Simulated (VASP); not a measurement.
# FeP: magnetic moments, functional by functional, part 2 of 2

How much do the magnetic moments of FeP depend on the functional? The starting structure is a measured crystal structure from the Crystallography Open Database. The reference starts from antiferromagnetic moments, in one pattern that fits into this cell.

VASP 6.6.1.

Results so far: PBEsol 0.71 μB on Fe; LDA 0.57 μB on Fe; PBE 0.75 μB on Fe.

## Step 5: Run with r2SCAN

Level of this step: r2SCAN, spin-polarised from an antiferromagnetic start; plane waves and PAW (Fe, P) (VASP).

r2SCAN adds the kinetic-energy density, costs more than a GGA and is run with LASPH.

INCAR

```
SYSTEM = FeP
PREC = Accurate
ENCUT = 400
EDIFF = 1E-06
NELM = 150
ISMEAR = 1
SIGMA = 0.15
LREAL = .FALSE.
ALGO = Normal
METAGGA = R2SCAN
LASPH = .TRUE.
NBANDS = 38
ISPIN = 2
MAGMOM = 3 -3 3 -3 0 0 0 0
LMAXMIX = 4
LORBIT = 11
LWAVE = .FALSE.
LCHARG = .FALSE.
KPAR = 4
```

POSCAR

```
FeP
1.0
    5.1870000000      0.0000000000      0.0000000000
    0.0000000000      3.0930000000      0.0000000000
    0.0000000000      0.0000000000      5.7930000000
Fe P
4 4
Direct
    0.4950000000      0.7500000000      0.3000000000
    0.5050000000      0.2500000000      0.7000000000
    0.0050000000      0.2500000000      0.8000000000
    0.9950000000      0.7500000000      0.2000000000
    0.3100000000      0.7500000000      0.9300000000
    0.6900000000      0.2500000000      0.0700000000
    0.1900000000      0.2500000000      0.4300000000
    0.8100000000      0.7500000000      0.5700000000
```

KPOINTS

```
Automatic mesh
0
Gamma
6 10 6
0 0 0
```

The projector-augmented-wave data sets are Fe and P (PBE family, release 64).

Run with:

```bash
$ mpirun -np 4 vasp_std
```

Output:

```text
[banner, memory and clock lines left out]
running    4 mpi-ranks, on    1 nodes
[...]
[... a notice as in an earlier step ...]

 LDA part: xc-table for (None), standard interpolation
 POSCAR, INCAR and KPOINTS ok, starting setup
[...]
entering main loop
       N       E                     dE             d eps       ncg     rms          rms(c)
DAV:   1     0.344634540805E+03    0.34463E+03   -0.18854E+04 14592   0.130E+03
DAV:   2    -0.697929551177E+02   -0.41443E+03   -0.39429E+03 14592   0.346E+02
DAV:   3    -0.107826354052E+03   -0.38033E+02   -0.35903E+02 17142   0.120E+02
DAV:   4    -0.109956782530E+03   -0.21304E+01   -0.21036E+01 19766   0.279E+01
[...]
DAV:  14    -0.969248377995E+02   -0.44314E-05   -0.62360E-05 22818   0.752E-02    0.437E-02
DAV:  15    -0.969248453732E+02   -0.75737E-05   -0.25584E-05 20800   0.424E-02    0.194E-02
DAV:  16    -0.969248444286E+02    0.94461E-06   -0.74934E-06 18108   0.333E-02
   1 F= -.96924844E+02 E0= -.96925611E+02  d E =0.230030E-02  mag=    -0.0000
```

Run time: 10 min. Hardware: 4 MPI ranks of AMD EPYC 7R43, shared host; peak memory 1.6 GiB; 40 min of CPU time.

From OUTCAR (step 5):

```text
  Total       -2.1606992     -2.3867815     -3.4555662      0.0000000      0.0000000      0.0000000
  in kB      -37.2481920    -41.1456143    -59.5703432      0.0000000      0.0000000      0.0000000
  external PRESSURE =     -45.9880499 kB  Pullay stress =       0.0000000 kB

 POSITION                                       TOTAL-FORCE (eV/Angst)
 -----------------------------------------------------------------------------------
      2.56756      2.31975      1.73790         0.177954     -0.000000     -0.202691
      2.61944      0.77325      4.05510        -0.177954      0.000000      0.202691
      0.02594      0.77325      4.63440        -0.177954      0.000000     -0.202691
      5.16106      2.31975      1.15860         0.177954     -0.000000      0.202691
      1.60797      2.31975      5.38749        -0.225041     -0.000000      0.116279
      3.57903      0.77325      0.40551         0.225041     -0.000000     -0.116279
      0.98553      0.77325      2.49099         0.225041      0.000000      0.116279
      4.20147      2.31975      3.30201        -0.225041     -0.000000     -0.116279
 -----------------------------------------------------------------------------------
    total drift:                                0.000000     -0.000000     -0.000000

  FREE ENERGIE OF THE ION-ELECTRON SYSTEM (eV)
  ---------------------------------------------------
  free  energy   TOTEN  =       -96.9248444286 eV

  energy  without entropy=      -96.9271447237  energy(sigma->0) =      -96.92561119

 magnetization (x)
# of ion       s       p       d       tot
------------------------------------------
    1        0.021   0.022   1.304   1.347
    2       -0.021  -0.022  -1.304  -1.347
    3        0.021   0.022   1.304   1.347
    4       -0.021  -0.022  -1.304  -1.347
    5        0.004  -0.005   0.000  -0.001
    6       -0.004   0.005   0.000   0.001
    7        0.004  -0.005   0.000  -0.001
    8       -0.004   0.005   0.000   0.001
--------------------------------------------------
tot          0.000   0.000   0.000   0.000

[... 2 parts as in an earlier step ...]

[... 1 further part left out ...]
[key lines of the parts left out:]
E-fermi :   9.1148
```

r2SCAN: the moments inside the Fe spheres have a mean size of 1.35 μB, and the cell carries 0.00 μB, with no gap.

## Step 6: Run with PBEsol + spin-orbit coupling

Spin-orbit coupling is switched on in this step. This run uses a 6×8×4 mesh.

INCAR

```
SYSTEM = FeP
PREC = Accurate
ENCUT = 400
EDIFF = 1E-06
NELM = 150
ISMEAR = 1
SIGMA = 0.15
LREAL = .FALSE.
ALGO = Normal
GGA = PS
LNONCOLLINEAR = .TRUE.
MAGMOM = 0 0 3 0 0 -3 0 0 3 0 0 -3 0 0 0 0 0 0 0 0 0 0 0 0
NBANDS = 68
GGA_COMPAT = .FALSE.
LASPH = .TRUE.
LSORBIT = .TRUE.
LORBMOM = .TRUE.
ISYM = -1
LMAXMIX = 4
LORBIT = 11
LWAVE = .FALSE.
LCHARG = .FALSE.
KPAR = 4
```

POSCAR is that of step 5.

KPOINTS

```
Automatic mesh
0
Gamma
6 8 4
0 0 0
```

Run with:

```bash
$ mpirun -np 4 vasp_ncl
```

Output:

```text
[banner, memory and clock lines left out]
running    4 mpi-ranks, on    1 nodes
[...]
[... a notice as in an earlier step ...]

 LDA part: xc-table for (Slater+PW92), standard interpolation
 POSCAR, INCAR and KPOINTS ok, starting setup
[...]
entering main loop
       N       E                     dE             d eps       ncg     rms          rms(c)
DAV:   1     0.418114596344E+03    0.41811E+03   -0.17751E+04 26112   0.140E+03
DAV:   2    -0.125901230337E+02   -0.43070E+03   -0.41566E+03 26112   0.390E+02
DAV:   3    -0.665673806283E+02   -0.53977E+02   -0.50067E+02 32148   0.151E+02
DAV:   4    -0.707853662067E+02   -0.42180E+01   -0.41025E+01 39304   0.452E+01
[...]
DAV:  40    -0.646350038401E+02    0.14604E-06   -0.22542E-05 26532   0.300E-02    0.248E-03
DAV:  41    -0.646350035359E+02    0.30421E-06   -0.11875E-05 26828   0.212E-02    0.189E-03
DAV:  42    -0.646350036380E+02   -0.10214E-06   -0.73053E-06 26912   0.174E-02
   1 F= -.64635004E+02 E0= -.64638214E+02  d E =0.962988E-02  mag=     0.0000     0.0000     0.0000
```

It took 21 min on 4 MPI ranks; peak memory 4.3 GiB; 86 min of CPU time.

From OUTCAR (step 6):

```text
  Total       -7.1393035     -6.7503333     -7.4123249     -0.0000258      0.0000156     -0.0000136
  in kB     -123.0741173   -116.3686794   -127.7807203     -0.0004449      0.0002688     -0.0002340
  external PRESSURE =    -122.4078390 kB  Pullay stress =       0.0000000 kB

 POSITION                                       TOTAL-FORCE (eV/Angst)
 -----------------------------------------------------------------------------------
      2.56756      2.31975      1.73790         0.177551     -0.000006     -0.205240
      2.61944      0.77325      4.05510        -0.177544     -0.000007      0.205240
      0.02594      0.77325      4.63440        -0.177563      0.000036     -0.205232
      5.16106      2.31975      1.15860         0.177551     -0.000006      0.205239
      1.60797      2.31975      5.38749        -0.160235     -0.000003      0.146700
      3.57903      0.77325      0.40551         0.160234     -0.000005     -0.146700
      0.98553      0.77325      2.49099         0.160236     -0.000006      0.146699
      4.20147      2.31975      3.30201        -0.160230     -0.000004     -0.146706
 -----------------------------------------------------------------------------------
    total drift:                               -0.000019      0.000038     -0.000000

  FREE ENERGIE OF THE ION-ELECTRON SYSTEM (eV)
  ---------------------------------------------------
  free  energy   TOTEN  =       -64.6350036380 eV

  energy  without entropy=      -64.6446335154  energy(sigma->0) =      -64.63821360

 magnetization (x)
# of ion       s       p       d       tot
------------------------------------------
    1       -0.000  -0.000  -0.006  -0.006
    2        0.000   0.000   0.006   0.006
    3        0.000   0.000   0.006   0.007
    4       -0.000  -0.000  -0.006  -0.007
    5        0.000   0.000   0.000   0.000
    6       -0.000  -0.000   0.000  -0.000
    7       -0.000  -0.000   0.000  -0.000
    8        0.000   0.000   0.000   0.000
--------------------------------------------------
tot          0.000  -0.000   0.000  -0.000

 magnetization (y)
# of ion       s       p       d       tot
------------------------------------------
    1        0.000   0.000  -0.000  -0.000
    2        0.000   0.000   0.000   0.000
    3       -0.000  -0.000  -0.000  -0.000
    4       -0.000  -0.000   0.000   0.000
    5       -0.000  -0.000   0.000  -0.000
    6        0.000  -0.000   0.000   0.000
    7        0.000   0.000   0.000   0.000
    8        0.000   0.000   0.000   0.000
--------------------------------------------------
tot          0.000   0.000   0.000   0.000

 magnetization (z)
# of ion       s       p       d       tot
------------------------------------------
    1        0.009   0.008   0.693   0.710
    2       -0.009  -0.008  -0.693  -0.710
    3        0.009   0.008   0.693   0.710
    4       -0.009  -0.008  -0.693  -0.710
    5        0.002  -0.001   0.000   0.001
    6       -0.002   0.001   0.000  -0.001
    7        0.002  -0.001   0.000   0.001
    8       -0.002   0.001   0.000  -0.001
--------------------------------------------------
tot          0.000  -0.000   0.000   0.000

[... 1 part as in an earlier step ...]

[... 2 further parts left out ...]
[key lines of the parts left out:]
E-fermi :   8.9777
```

PBEsol + spin-orbit coupling: the moments inside the Fe spheres have a mean size of 0.71 μB, and the cell carries 0.00 μB, with no gap.

## Step 7: Run with PBEsol from a ferromagnetic start

INCAR

```
SYSTEM = FeP
PREC = Accurate
ENCUT = 400
EDIFF = 1E-06
NELM = 150
ISMEAR = 1
SIGMA = 0.15
LREAL = .FALSE.
ALGO = Normal
GGA = PS
NBANDS = 38
ISPIN = 2
MAGMOM = 3 3 3 3 0 0 0 0
LMAXMIX = 4
LORBIT = 11
LWAVE = .FALSE.
LCHARG = .FALSE.
KPAR = 4
```

POSCAR is that of step 6.

KPOINTS

```
Automatic mesh
0
Gamma
6 10 6
0 0 0
```

Run with:

```bash
$ mpirun -np 4 vasp_std
```

Output:

```text
[... set-up lines as in an earlier step ...]
 entering main loop
       N       E                     dE             d eps       ncg     rms          rms(c)
DAV:   1     0.366911963105E+03    0.36691E+03   -0.18379E+04 14592   0.126E+03
DAV:   2    -0.325746621843E+02   -0.39949E+03   -0.37955E+03 14592   0.334E+02
DAV:   3    -0.678216889099E+02   -0.35247E+02   -0.32945E+02 17482   0.112E+02
DAV:   4    -0.696860309607E+02   -0.18643E+01   -0.18415E+01 19962   0.256E+01
[...]
DAV:  14    -0.645197338295E+02    0.21038E-04   -0.36058E-05 22246   0.410E-02    0.462E-02
DAV:  15    -0.645197336042E+02    0.22531E-06   -0.16465E-05 21708   0.270E-02    0.148E-02
DAV:  16    -0.645197338276E+02   -0.22342E-06   -0.13625E-06  9748   0.150E-02
   1 F= -.64519734E+02 E0= -.64520954E+02  d E =0.365928E-02  mag=     1.6540
```

It took 3.8 min on 4 MPI ranks; peak memory 1.6 GiB; 15 min of CPU time.

Parts of OUTCAR (step 7):

```text
  Total       -7.7349735     -6.8249145     -7.9540129      0.0000000      0.0000000      0.0000000
  in kB     -133.3428442   -117.6543804   -137.1188539      0.0000000      0.0000000      0.0000000
  external PRESSURE =    -129.3720262 kB  Pullay stress =       0.0000000 kB

 POSITION                                       TOTAL-FORCE (eV/Angst)
 -----------------------------------------------------------------------------------
      2.56756      2.31975      1.73790         0.189769      0.000000     -0.164153
      2.61944      0.77325      4.05510        -0.189769     -0.000000      0.164153
      0.02594      0.77325      4.63440        -0.189769      0.000000     -0.164153
      5.16106      2.31975      1.15860         0.189769      0.000000      0.164153
      1.60797      2.31975      5.38749        -0.155151      0.000000      0.144205
      3.57903      0.77325      0.40551         0.155151      0.000000     -0.144205
      0.98553      0.77325      2.49099         0.155151      0.000000      0.144205
      4.20147      2.31975      3.30201        -0.155151      0.000000     -0.144205
 -----------------------------------------------------------------------------------
    total drift:                                0.000000     -0.000000     -0.000000

  FREE ENERGIE OF THE ION-ELECTRON SYSTEM (eV)
  ---------------------------------------------------
  free  energy   TOTEN  =       -64.5197338276 eV

  energy  without entropy=      -64.5233931046  energy(sigma->0) =      -64.52095359

 magnetization (x)
# of ion       s       p       d       tot
------------------------------------------
    1        0.004   0.000   0.445   0.449
    2        0.004   0.000   0.445   0.449
    3        0.004   0.000   0.445   0.449
    4        0.004   0.000   0.445   0.449
    5       -0.002  -0.017   0.000  -0.019
    6       -0.002  -0.017   0.000  -0.019
    7       -0.002  -0.017   0.000  -0.019
    8       -0.002  -0.017   0.000  -0.019
--------------------------------------------------
tot          0.007  -0.066   1.778   1.719

[... 2 parts as in an earlier step ...]

[... 1 further part left out ...]
[key lines of the parts left out:]
E-fermi :   9.0631
```

PBEsol from a ferromagnetic start: the moments inside the Fe spheres have a mean size of 0.45 μB, and the cell carries 1.65 μB, with no gap. Against the antiferromagnetic start the energy is +8.7 meV an atom.

## Step 8: All runs side by side

```
                              run  mean size of the moment on Fe (μB)  cell (μB)  gap on the mesh (eV)  core minutes
                           PBEsol                                0.71        0.0                  none          15.4
                              LDA                                0.57        0.0                  none          13.8
                              PBE                                0.75        0.0                  none          9.67
                           r2SCAN                                1.35        0.0                  none          40.5
     PBEsol + spin-orbit coupling                                0.71        0.0                  none          85.8
PBEsol from a ferromagnetic start                                0.45       1.65                  none          15.1
```

Core minutes are wall time times ranks of the run shown, on a shared host.

## Step 9: Results

| Item | Value |
| --- | --- |
| mean size of the moment on Fe, PBEsol | 0.71 μB |
| mean size of the moment on Fe, LDA | 0.57 μB |
| mean size of the moment on Fe, PBE | 0.75 μB |
| mean size of the moment on Fe, r2SCAN | 1.35 μB |
| mean size of the moment on Fe, PBEsol + spin-orbit coupling | 0.71 μB |
| mean size of the moment on Fe, PBEsol from a ferromagnetic start | 0.45 μB |

In words: From the same magnetic start, the Fe moment of FeP lies between 0.57 μB (LDA) and 1.35 μB (r2SCAN). With PBEsol the antiferromagnetic start ends lower, by 8.7 meV an atom. LASPH is on in some of these runs and off in others, which adds a little to the differences. Not all runs use one mesh, which bears on small differences. Orbital moments aren't included. Experiment finds antiferromagnetic order in this phase at low temperature (arxiv:2003.10968), which need not be an order tried here. Moments are counted inside the PAW spheres, so the part between the atoms is missing from them. The magnetic order was set by hand and not searched for; longer or canted orders weren't tried. The orders are compared on one fixed geometry, and relaxing each could change the distance or its sign. Further runs on this material are not shown.

[Lines on the potential files, build, host, timing and source positions are cut from VASP's logs without a mark.]

[Logs are printed without paths, hosts, clocks, repeated set-up lines and the standing remarks that a program may print on its own settings, such as how far it seeks lower states.]

[Hosts, paths, dates, database ids (printed as entryN), source tags and the programs' standing remarks are cut or masked in the printed files.]
